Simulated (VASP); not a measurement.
# MnRh (Pm-3m) in VASP: further runs, part 2 of 2

VASP 6.6.1.

**4. Single point, PBE, collinear spin, typed start**

This run uses another cell than the first one, of 13.95 Å³/atom, 0.989 times its volume.

Contents of INCAR:

```
ALGO     = Normal         # electronic algorithm
EDIFF    = 1E-6           # SCF threshold, eV
ENCUT    = 520            # plane-wave cutoff, eV
GGA      = PE             # functional
ISIF     = 2              # what is computed and relaxed
ISMEAR   = 0              # smearing method
ISPIN    = 2              # spin polarisation
LASPH    = True           # aspherical terms in the spheres
LCHARG   = False          # write CHGCAR
LMAXMIX  = 4              # l up to which the mixer works
LORBIT   = 11             # projections on sites
LREAL    = False          # projectors in reciprocal space
LWAVE    = False          # write WAVECAR
MAGMOM   = 3.82 0.67      # initial moments
NBANDS   = 25             # bands
NELM     = 150            # most SCF steps
PREC     = Accurate       # precision mode
SIGMA    = 0.1            # smearing width, eV
```

Contents of KPOINTS:

```
k-points
0
Gamma
  14 14 14
```

Contents of POSCAR:

```
MnRh
1.0
    3.0326197492      0.0000000000      0.0000000000
    0.0000000000      3.0326197492      0.0000000000
    0.0000000000      0.0000000000      3.0326197492
Mn Rh
1 1
Direct
    0.0000000000      0.0000000000      0.0000000000
    0.5000000000      0.5000000000      0.5000000000
```

Potentials or basis: VASP PAW PBE potentials, release 64 (Mn_pv, Rh_pv).

Started as:

```bash
> cat potpaw_PBE.64/Mn_pv/POTCAR potpaw_PBE.64/Rh_pv/POTCAR > POTCAR
> mpirun -np 1 vasp_std > vasp.out
```

OUTCAR:

```text
EDIFF = 1E-6
   ENCUT = 520
   GGA = PE
   ISIF = 2
   ISMEAR = 0
   ISPIN = 2
   LASPH = True
   LORBIT = 11
   LREAL = False
   NELM = 150
   PREC = Accurate

 ion  position               nearest neighbor table
   1  0.000  0.000  0.000-   2 2.63   2 2.63   2 2.63   2 2.63   2 2.63   2 2.63   2 2.63   2 2.63

   2  0.500  0.500  0.500-   1 2.63   1 2.63   1 2.63   1 2.63   1 2.63   1 2.63   1 2.63   1 2.63

  LATTYP: Found a simple cubic cell.
 ALAT       =     3.0326197492

  Lattice vectors:

 A1 = (   3.0326197492,   0.0000000000,   0.0000000000)
 A2 = (   0.0000000000,   3.0326197492,   0.0000000000)
 A3 = (   0.0000000000,   0.0000000000,   3.0326197492)

Analysis of symmetry for initial positions (statically):
=====================================================================
 Subroutine PRICEL returns:
 Original cell was already a primitive cell.

 Routine SETGRP: Setting up the symmetry group for a
 simple cubic supercell.

 Subroutine GETGRP returns: Found 48 space group operations
[... 873 lines left out ...]
      6     -36.0851      1.00000
[... 661 lines left out ...]
     24      29.8462      0.00000
     25      30.8277      0.00000

 [... further k-points ...]

------------------------ aborting loop because EDIFF is reached ----------------------------------------

  FORCE on cell =-STRESS in cart. coord.  units (eV):
  Direction    XX          YY          ZZ          XY          YZ          ZX
  --------------------------------------------------------------------------------------
  -------------------------------------------------------------------------------------
  Total        0.0153194      0.0153194      0.0153194      0.0000000     -0.0000000     -0.0000000
  in kB        0.8800340      0.8800340      0.8800340      0.0000000     -0.0000000     -0.0000000
  external PRESSURE =       0.8800340 kB  Pullay stress =       0.0000000 kB

 VOLUME and BASIS-vectors are now :
 -----------------------------------------------------------------------------
  energy-cutoff  :      520.00
  volume of cell :       27.89
      direct lattice vectors                 reciprocal lattice vectors
     3.032619749  0.000000000  0.000000000     0.329747902  0.000000000  0.000000000
     0.000000000  3.032619749  0.000000000     0.000000000  0.329747902  0.000000000
     0.000000000  0.000000000  3.032619749     0.000000000  0.000000000  0.329747902

 POSITION                                       TOTAL-FORCE (eV/Angst)
 -----------------------------------------------------------------------------------
      0.00000      0.00000      0.00000         0.000000      0.000000      0.000000
      1.51631      1.51631      1.51631         0.000000      0.000000      0.000000
 -----------------------------------------------------------------------------------
    total drift:                                0.000000      0.000000     -0.000000

  FREE ENERGIE OF THE ION-ELECTRON SYSTEM (eV)
  ---------------------------------------------------
  free  energy   TOTEN  =       -16.5962592855 eV

  energy  without entropy=      -16.5887389166  energy(sigma->0) =      -16.59249910

 total charge

# of ion       s       p       d       tot
------------------------------------------
    1        0.349   6.279   4.942  11.571
    2        0.393   6.263   7.156  13.813
--------------------------------------------------
tot          0.742  12.543  12.099  25.384

 magnetization (x)

# of ion       s       p       d       tot
------------------------------------------
    1        0.021   0.016   3.449   3.485
    2       -0.019  -0.012   0.555   0.524
--------------------------------------------------
tot          0.002   0.004   4.003   4.009
```

OSZICAR:

```text
N       E                     dE             d eps       ncg     rms          rms(c)
DAV:   1     0.292572522358E+03    0.29257E+03   -0.15906E+04 12304   0.137E+03
DAV:   2    -0.842492488368E+01   -0.30100E+03   -0.28684E+03 12375   0.407E+02
DAV:   3    -0.181700702659E+02   -0.97451E+01   -0.96334E+01 13218   0.831E+01
DAV:   4    -0.182578938117E+02   -0.87824E-01   -0.87801E-01 13423   0.778E+00
DAV:   5    -0.182593736744E+02   -0.14799E-02   -0.14797E-02 14064   0.104E+00    0.158E+01
DAV:   6    -0.222734088531E+02   -0.40140E+01   -0.33301E+01 12416   0.526E+01    0.331E+01
DAV:   7    -0.165460723418E+02    0.57273E+01   -0.42281E+01 12907   0.434E+01    0.809E+00
DAV:   8    -0.165843854932E+02   -0.38313E-01   -0.48989E-01 12523   0.732E+00    0.352E+00
DAV:   9    -0.166005774253E+02   -0.16192E-01   -0.87378E-02 13222   0.290E+00    0.178E+00
DAV:  10    -0.165940242692E+02    0.65532E-02   -0.17531E-02 14364   0.138E+00    0.838E-01
DAV:  11    -0.165960665361E+02   -0.20423E-02   -0.34304E-03 13289   0.565E-01    0.264E-01
DAV:  12    -0.165962623279E+02   -0.19579E-03   -0.60332E-04 13154   0.300E-01    0.699E-02
DAV:  13    -0.165962567821E+02    0.55458E-05   -0.60990E-05 13817   0.990E-02    0.253E-02
DAV:  14    -0.165962585444E+02   -0.17623E-05   -0.73436E-06 13172   0.225E-02    0.137E-02
DAV:  15    -0.165962592855E+02   -0.74104E-06   -0.63914E-07  7828   0.955E-03
   1 F= -.16596259E+02 E0= -.16592499E+02  d E =-.752037E-02  mag=     4.1026
```

Wall time 2.2 min (1 thread of AMD EPYC 7R13 (Zen 3), shared host); peak memory 0.21 GiB.

Results:

```
Free energy                                           : -16.5963 eV
Pressure                                              : 0.1 GPa
Band gap on the k mesh                                : none (metal or under the smearing width)
Net moment                                            : 4.10 μB per cell
Site moments                                          : Mn +3.48; Rh +0.52 μB
Valence electrons inside the program's atomic spheres : Mn 11.57; Rh 13.81
```

**5. Overview**

| cell | k mesh | smearing | gap on the mesh (eV) | pressure (GPa) | moment (μB) |
| --- | --- | --- | --- | --- | --- |
| Pm-3m, 14.1 Å³/atom | 6 × 6 × 6 | gaussian 0.1 eV | none | -1.9 | 4.15 |
| cell and atoms relaxed tightly for response | 14 × 14 × 14 | gaussian 0.2 eV | none | 0.1 | 4.10 |
| Pm-3m, 13.95 Å³/atom | 14 × 14 × 14 | gaussian 0.1 eV | none | 0.1 | 4.10 |

Alike in all rows: task single point; level PBE; potentials or basis VASP PAW PBE potentials, release 64 (Mn_pv, Rh_pv); spin collinear, typed start; cutoff (eV) 520.

Total energies depend on the potentials used, so only differences within one code and one set of settings carry meaning.
